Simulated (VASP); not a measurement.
# CuPt (R-3m) in VASP: further runs

CuPt is run at these levels: r2SCAN; tasks: electric field gradients.

All numbers are computed with VASP 6.6.1; they aren't measurements. Logs are shortened: lines on timing, memory, paths and dates and some standing lists are left out, and cuts for length are marked.

**1. The cell of the first run**

It takes space group R-3m (No. 166, trigonal). Conventional cell: a = 2.725 Å, b = 2.725 Å, c = 12.733 Å, α = 90.00°, β = 90.00°, γ = 120.00°. Cu (site symmetry -3m) has 6 Pt at 2.64 Å and 6 Cu at 2.72 Å within 3.5 Å. Pt (site symmetry -3m) has 6 Cu at 2.64 Å and 6 Pt at 2.72 Å within 3.5 Å.

**2. Electric field gradients, r2SCAN**

The input, POSCAR:

```
CuPt
1.0
    1.3622969706      0.7865225227      4.2444549900
   -1.3622969706      0.7865225227      4.2444549900
    0.0000000000     -1.5730450454      4.2444549900
Cu Pt
1 1
Direct
    0.0000000000      0.0000000000      0.0000000000
    0.5000000000      0.5000000000      0.5000000000
```

The input, INCAR.step1:

```
SYSTEM = CuPt
PREC     = Accurate       ! precision mode
ENCUT    = 520            ! plane-wave cutoff, eV
ISMEAR   = -1             ! smearing method
SIGMA    = 0.08           ! smearing width, eV
LREAL    = .False.        ! projectors in reciprocal space
LASPH    = .True.         ! aspherical terms in the spheres
NELM     = 100            ! most SCF steps
NBANDS   = 18             ! bands
GGA      = PE             ! functional
ALGO     = Normal         ! electronic algorithm
EDIFF    = 1E-4           ! SCF threshold, eV
LWAVE    = .True.         ! write WAVECAR
LCHARG   = .False.        ! write CHGCAR
```

The input, INCAR.step2:

```
SYSTEM = CuPt
PREC     = Accurate       ! precision mode
ENCUT    = 520            ! plane-wave cutoff, eV
EDIFF    = 1E-8           ! SCF threshold, eV
ISMEAR   = -1             ! smearing method
SIGMA    = 0.08           ! smearing width, eV
LREAL    = .False.        ! projectors in reciprocal space
LASPH    = .True.         ! aspherical terms in the spheres
NELM     = 100            ! most SCF steps
ALGO     = Normal         ! electronic algorithm
ISIF     = 2              ! what is computed and relaxed
LWAVE    = .False.        ! write WAVECAR
LCHARG   = .False.        ! write CHGCAR
METAGGA  = R2SCAN         ! meta-GGA
LMIXTAU  = .True.       
LEFG     = .True.       
NBANDS   = 18             ! bands
ISTART   = 1
```

The input, KPOINTS:

```
Automatic mesh
0
Gamma
  17 17 17
  0 0 0
```

Potentials or basis: VASP PAW PBE potentials, release 64 (Cu, Pt).

Launch:

```
cat potpaw_PBE.64/Cu/POTCAR potpaw_PBE.64/Pt/POTCAR > POTCAR
cp INCAR.step1 INCAR
mpirun -np 1 vasp_std > vasp.out
cp INCAR.step2 INCAR
mpirun -np 1 vasp_std > vasp.out
```

OUTCAR:

```text
SYSTEM = CuPt
   PREC = Accurate
   ENCUT = 520
   EDIFF = 1E-8
   ISMEAR = -1
   LREAL = .False.
   LASPH = .True.
   NELM = 100
   ISIF = 2
   METAGGA = R2SCAN
   ISTART = 1

 ion  position               nearest neighbor table
   1  0.000  0.000  0.000-   2 2.64   2 2.64   2 2.64   2 2.64   2 2.64   2 2.64
   2  0.500  0.500  0.500-   1 2.64   1 2.64   1 2.64   1 2.64   1 2.64   1 2.64

  LATTYP: Found a trigonal (rhomboedric) cell.
 ALAT       =     4.5265736354
 COS(alpha) =     0.8188516435

  Lattice vectors:

 A1 = (   1.3622969706,   0.7865225227,   4.2444549900)
 A2 = (  -1.3622969706,   0.7865225227,   4.2444549900)
 A3 = (   0.0000000000,  -1.5730450454,   4.2444549900)

Analysis of symmetry for initial positions (statically):
=====================================================================
 Subroutine PRICEL returns:
 Original cell was already a primitive cell.

 Routine SETGRP: Setting up the symmetry group for a
 trigonal (rhombohedral) supercell.

 Subroutine GETGRP returns: Found 12 space group operations
 (whereof 12 operations were pure point group operations)
 out of a pool of 12 trial point group operations.

The static configuration has the point symmetry D_3d.

Analysis of symmetry for dynamics (positions and initial velocities):
=====================================================================
 Subroutine PRICEL returns:
 Original cell was already a primitive cell.

 Routine SETGRP: Setting up the symmetry group for a
 trigonal (rhombohedral) supercell.

 Subroutine GETGRP returns: Found 12 space group operations
 (whereof 12 operations were pure point group operations)
 out of a pool of 12 trial point group operations.

The dynamic configuration has the point symmetry D_3d.

 Subroutine INISYM returns: Found 12 space group operations
 (whereof 12 operations are pure point group operations),
 and found     1 'primitive' translations

----------------------------------------------------------------------------------------

                                     Primitive cell

  volume of cell :      27.2870

  direct lattice vectors                    reciprocal lattice vectors
     1.362296971  0.786522523  4.244454990     0.367027169  0.211903235  0.078533836
    -1.362296971  0.786522523  4.244454990    -0.367027169  0.211903235  0.078533836
     0.000000000 -1.573045045  4.244454990     0.000000000 -0.423806469  0.078533836

  length of vectors
     4.526573635  4.526573635  4.526573635     0.431021446  0.431021446  0.431021446

  position of ions in fractional coordinates (direct lattice)
     0.000000000  0.000000000  0.000000000
     0.500000000  0.500000000  0.500000000

  ion indices of the primitive-cell ions
   primitive index   ion index
                 1           1
                 2           2

----------------------------------------------------------------------------------------

 KPOINTS: Automatic mesh

Automatic generation of k-mesh.
 Grid dimensions read from file:
 generate k-points for:   17   17   17

 Generating k-lattice:

  Cartesian coordinates                     Fractional coordinates (reciprocal lattice)
     0.021589833  0.012464896  0.004619637     0.058823529  0.000000000  0.000000000
    -0.021589833  0.012464896  0.004619637     0.000000000  0.058823529  0.000000000
     0.000000000 -0.024929792  0.004619637     0.000000000  0.000000000  0.058823529

  Length of vectors
     0.025354203  0.025354203  0.025354203

  Shift w.r.t. Gamma in fractional coordinates (k-lattice)
     0.000000000  0.000000000  0.000000000

 Subroutine IBZKPT returns following result:
 ===========================================

 Found    489 irreducible k-points:

 Following reciprocal coordinates:
            Coordinates               Weight
  0.000000  0.000000  0.000000      1.000000
  0.058824  0.000000  0.000000      6.000000
  0.117647  0.000000  0.000000      6.000000
  0.176471  0.000000  0.000000      6.000000
  0.235294  0.000000  0.000000      6.000000
  0.294118  0.000000  0.000000      6.000000
[... 16 lines left out ...]
 -0.176471  0.058824  0.000000     12.000000
 -0.117647  0.058824 -0.000000     12.000000
 [... further k-points ...]
   k-points           NKPTS =    489   k-points in BZ     NKDIM =    489   number of bands    NBANDS=     18
   number of dos      NEDOS =    301   number of ions     NIONS =      2
   total plane-waves  NPLWV =  46656
   dimension x,y,z NGX =    36 NGY =   36 NGZ =   36
   dimension x,y,z NGXF=    72 NGYF=   72 NGZF=   72
   ions per type =               1   1
   NGX,Y,Z   is equivalent  to a cutoff of  13.22, 13.22, 13.22 a.u.
   NGXF,Y,Z  is equivalent  to a cutoff of  26.44, 26.44, 26.44 a.u.
 SYSTEM =  CuPt
   PREC   = accura    normal or accurate (medium, high low for compatibility)
   ISTART =      1    job   : 0-new  1-cont  2-samecut
   ICHARG =      0    charge: 1-file 2-atom 10-const
   ISPIN  =      1    spin polarized calculation?
   LNONCOLLINEAR =      F non collinear calculations
   LSORBIT =      F    spin-orbit coupling
   LASPH  =      T    aspherical Exc in radial PAW
   ENCUT  =  520.0 eV  38.22 Ry    6.18 a.u.   8.42  8.42  8.42*2*pi/ulx,y,z
   NELM   =    100;   NELMIN=  2; NELMDL=  0     # of ELM steps
   EDIFF  = 0.1E-07   stopping-criterion for ELM
   LREAL  =      F    real-space projection
   EDIFFG = 0.1E-06   stopping-criterion for IOM
   NSW    =      0    number of steps for IOM
   IBRION =     -1    ionic relax: 0-MD 1-quasi-New 2-CG
   NFREE  =      0    steps in history (QN), initial steepest desc. (CG)
   ISIF   =      2    stress and relaxation
   ISYM   =      2    0-nonsym 1-usesym 2-fastsym
   POTIM  = 0.5000    time-step for ionic-motion
   TEBEG  =    0.0;   TEEND  =   0.0 temperature during run
   PSTRESS=    0.0 pullay stress
   NELECT =      21.0000    total number of electrons
   NUPDOWN=      -1.0000    fix difference up-down
   EMIN   =  10.00;   EMAX   =-10.00  energy-range for DOS
   EFERMI =   0.00;   METHOD = LEGACY
   ISMEAR =    -1;   SIGMA  =   0.08  broadening in eV -4-tet -1-fermi 0-gaus
   EFERMI_NEDOS =   21; number of points for ismear=-14 and -15
   IALGO  =     38    algorithm
   IMIX   =      4    mixing-type and parameters
     AMIX     =   0.40;   BMIX     =  1.00
     AMIX_MAG =   1.60;   BMIX_MAG =  1.00
  volume/ion in A,a.u.               =      13.64        92.07
  Fermi-wavevector in a.u.,A,eV,Ry     =   1.500246  2.835054 30.623161  2.250739
  Thomas-Fermi vector in A             =   2.611771
   LORBIT       =      0    0 simple, 1 ext, 2 COOP (PROOUT), +10 PAW based schemes
   METAGGA = R2SCAN    functional components
   LHFCALC =     F    Hartree Fock is set to
   AEXX    =    0.0000 exact exchange contribution
   IVDW    =     0    specifies the selected vdW correction
   LEPSILON=     F    determine dielectric tensor
   LRPA    =     F    only Hartree local field effects (RPA)
 non-spin polarized calculation
  energy-cutoff  :      520.00
  volume of cell :       27.29
 maximum number of plane-waves:       746
 NGX is ok and might be reduce to    36
   NGX = 17   NGY = 17   NGZ = 17

 number of electron      21.0000001 magnetization

 Free energy of the ion-electron system (eV)
  ---------------------------------------------------
  ext. energy  EPLUGINS =         0.00000000
  ---------------------------------------------------
  free energy    TOTEN  =       -62.71750375 eV

  energy without entropy =      -62.70296776  energy(sigma->0) =      -62.71023576

 E-fermi :   9.1011     XC(G=0): -14.0687

 val. band max:        9.0958985850   @ k =  -0.4118   0.1176   0.0588
 cond. band min:       9.1013412352   @ k =  -0.4706   0.4706   0.2353
 fundamental gap:      0.0054426502
 Fermi energy:         9.1010643354

 k-point     1 :       0.0000    0.0000    0.0000
  band No.  band energies     occupation
      1      -0.8487      2.00000
      2       2.7015      2.00000
      3       5.2673      2.00000
      4       5.2673      2.00000
      5       6.2054      2.00000
      6       6.2054      2.00000
[... 10 lines left out ...]
     17      28.6142      0.00000
     18      32.8323      0.00000

 k-point     2 :       0.0588    0.0000    0.0000
  band No.  band energies     occupation
      1      -0.7167      2.00000
      2       2.7918      2.00000
      3       5.1967      2.00000
      4       5.3582      2.00000
      5       6.1443      2.00000
      6       6.2287      2.00000
[... 10 lines left out ...]
     17      28.4240      0.00000
     18      31.9298      0.00000
[... 442 lines left out ...]
 k-point    24 :      -0.1176    0.0588   -0.0000
  band No.  band energies     occupation
      1       0.0168      2.00000
      2       3.2857      2.00000
      3       4.8386      2.00000
      4       5.7034      2.00000
      5       5.8524      2.00000
      6       6.3490      2.00000
[... 10 lines left out ...]
     17      28.8490      0.00000
     18      29.1360      0.00000

 [... further k-points ...]
[... 5 lines left out ...]
  --------------------------------------------------------------------------------------
  -------------------------------------------------------------------------------------
  Total       -0.0786781     -0.0786781      0.1991762     -0.0000000      0.0000000      0.0000000
  in kB       -4.6196424     -4.6196424     11.6947757     -0.0000000      0.0000000      0.0000000
  external PRESSURE =       0.8184970 kB  Pullay stress =       0.0000000 kB

 VOLUME and BASIS-vectors are now :
 -----------------------------------------------------------------------------
  energy-cutoff  :      520.00
  volume of cell :       27.29
      direct lattice vectors                 reciprocal lattice vectors
     1.362296971  0.786522523  4.244454990     0.367027169  0.211903235  0.078533836
    -1.362296971  0.786522523  4.244454990    -0.367027169  0.211903235  0.078533836
     0.000000000 -1.573045045  4.244454990     0.000000000 -0.423806469  0.078533836

 POSITION                                       TOTAL-FORCE (eV/Angst)
 -----------------------------------------------------------------------------------
      0.00000      0.00000      0.00000         0.000000     -0.000000      0.000000
      0.00000      0.00000      6.36668        -0.000000      0.000000      0.000000
 -----------------------------------------------------------------------------------
    total drift:                                0.000000      0.000000      0.000000

  FREE ENERGIE OF THE ION-ELECTRON SYSTEM (eV)
  ---------------------------------------------------
  free  energy   TOTEN  =       -62.7175037509 eV

  energy  without entropy=      -62.7029677597  energy(sigma->0) =      -62.71023576

 Electric field gradients (V/A^2)
---------------------------------------------------------------------
 ion       V_xx      V_yy      V_zz      V_xy      V_xz      V_yz
---------------------------------------------------------------------
   1      12.430    12.430   -24.860    -0.000     0.000     0.000
   2     -23.078   -23.078    46.157    -0.000     0.000     0.000
---------------------------------------------------------------------

 Electric field gradients after diagonalization (V/A^2)
 (convention: |V_zz| > |V_xx| > |V_yy|)
----------------------------------------------------------------------
 ion       V_xx      V_yy      V_zz     asymmetry (V_yy - V_xx)/ V_zz
----------------------------------------------------------------------
   1      12.430    12.430   -24.860       0.000
   2     -23.078   -23.078    46.157       0.000
----------------------------------------------------------------------

           NMR quadrupolar parameters

 Cq : quadrupolar parameter    Cq=e*Q*V_zz/h
 eta: asymmetry parameters     (V_yy - V_xx)/ V_zz
 Q  : nuclear electric quadrupole moment in mb (millibarn)
----------------------------------------------------------------------
 ion       Cq(MHz)       eta       Q (mb)
----------------------------------------------------------------------
   1      -0.060       0.000       1.000
   2       0.112       0.000       1.000
----------------------------------------------------------------------
```

It took 16 min on 1 thread of Intel Xeon 6975P-C (Granite Rapids), shared host; peak memory 0.42 GiB.

Results:

| Item | Value |
| --- | --- |
| Free energy | -62.7175 eV |
| Pressure | 0.1 GPa |
| Band gap on the k mesh | zero (an odd number of electrons rules out a gap without spin polarisation) |
| Largest electric field gradient by atom | Cu -24.9; Pt +46.2 V/Å² |

Electric field gradients, principal values (V/Å²):
```csv
atom,least,middle,greatest (by size)
1 Cu,12.430,12.430,-24.860
2 Pt,-23.078,-23.078,46.157
```

Caveat: without QUAD_EFG the Cq values of the log hold for a quadrupole moment of 1 mb, not for the nuclei; the PAW data sets were made with another functional, which shifts forces and pressure a little; spin-orbit coupling is left out, which moves the levels of the heavy elements.

(Continued in part 2 of 2.)
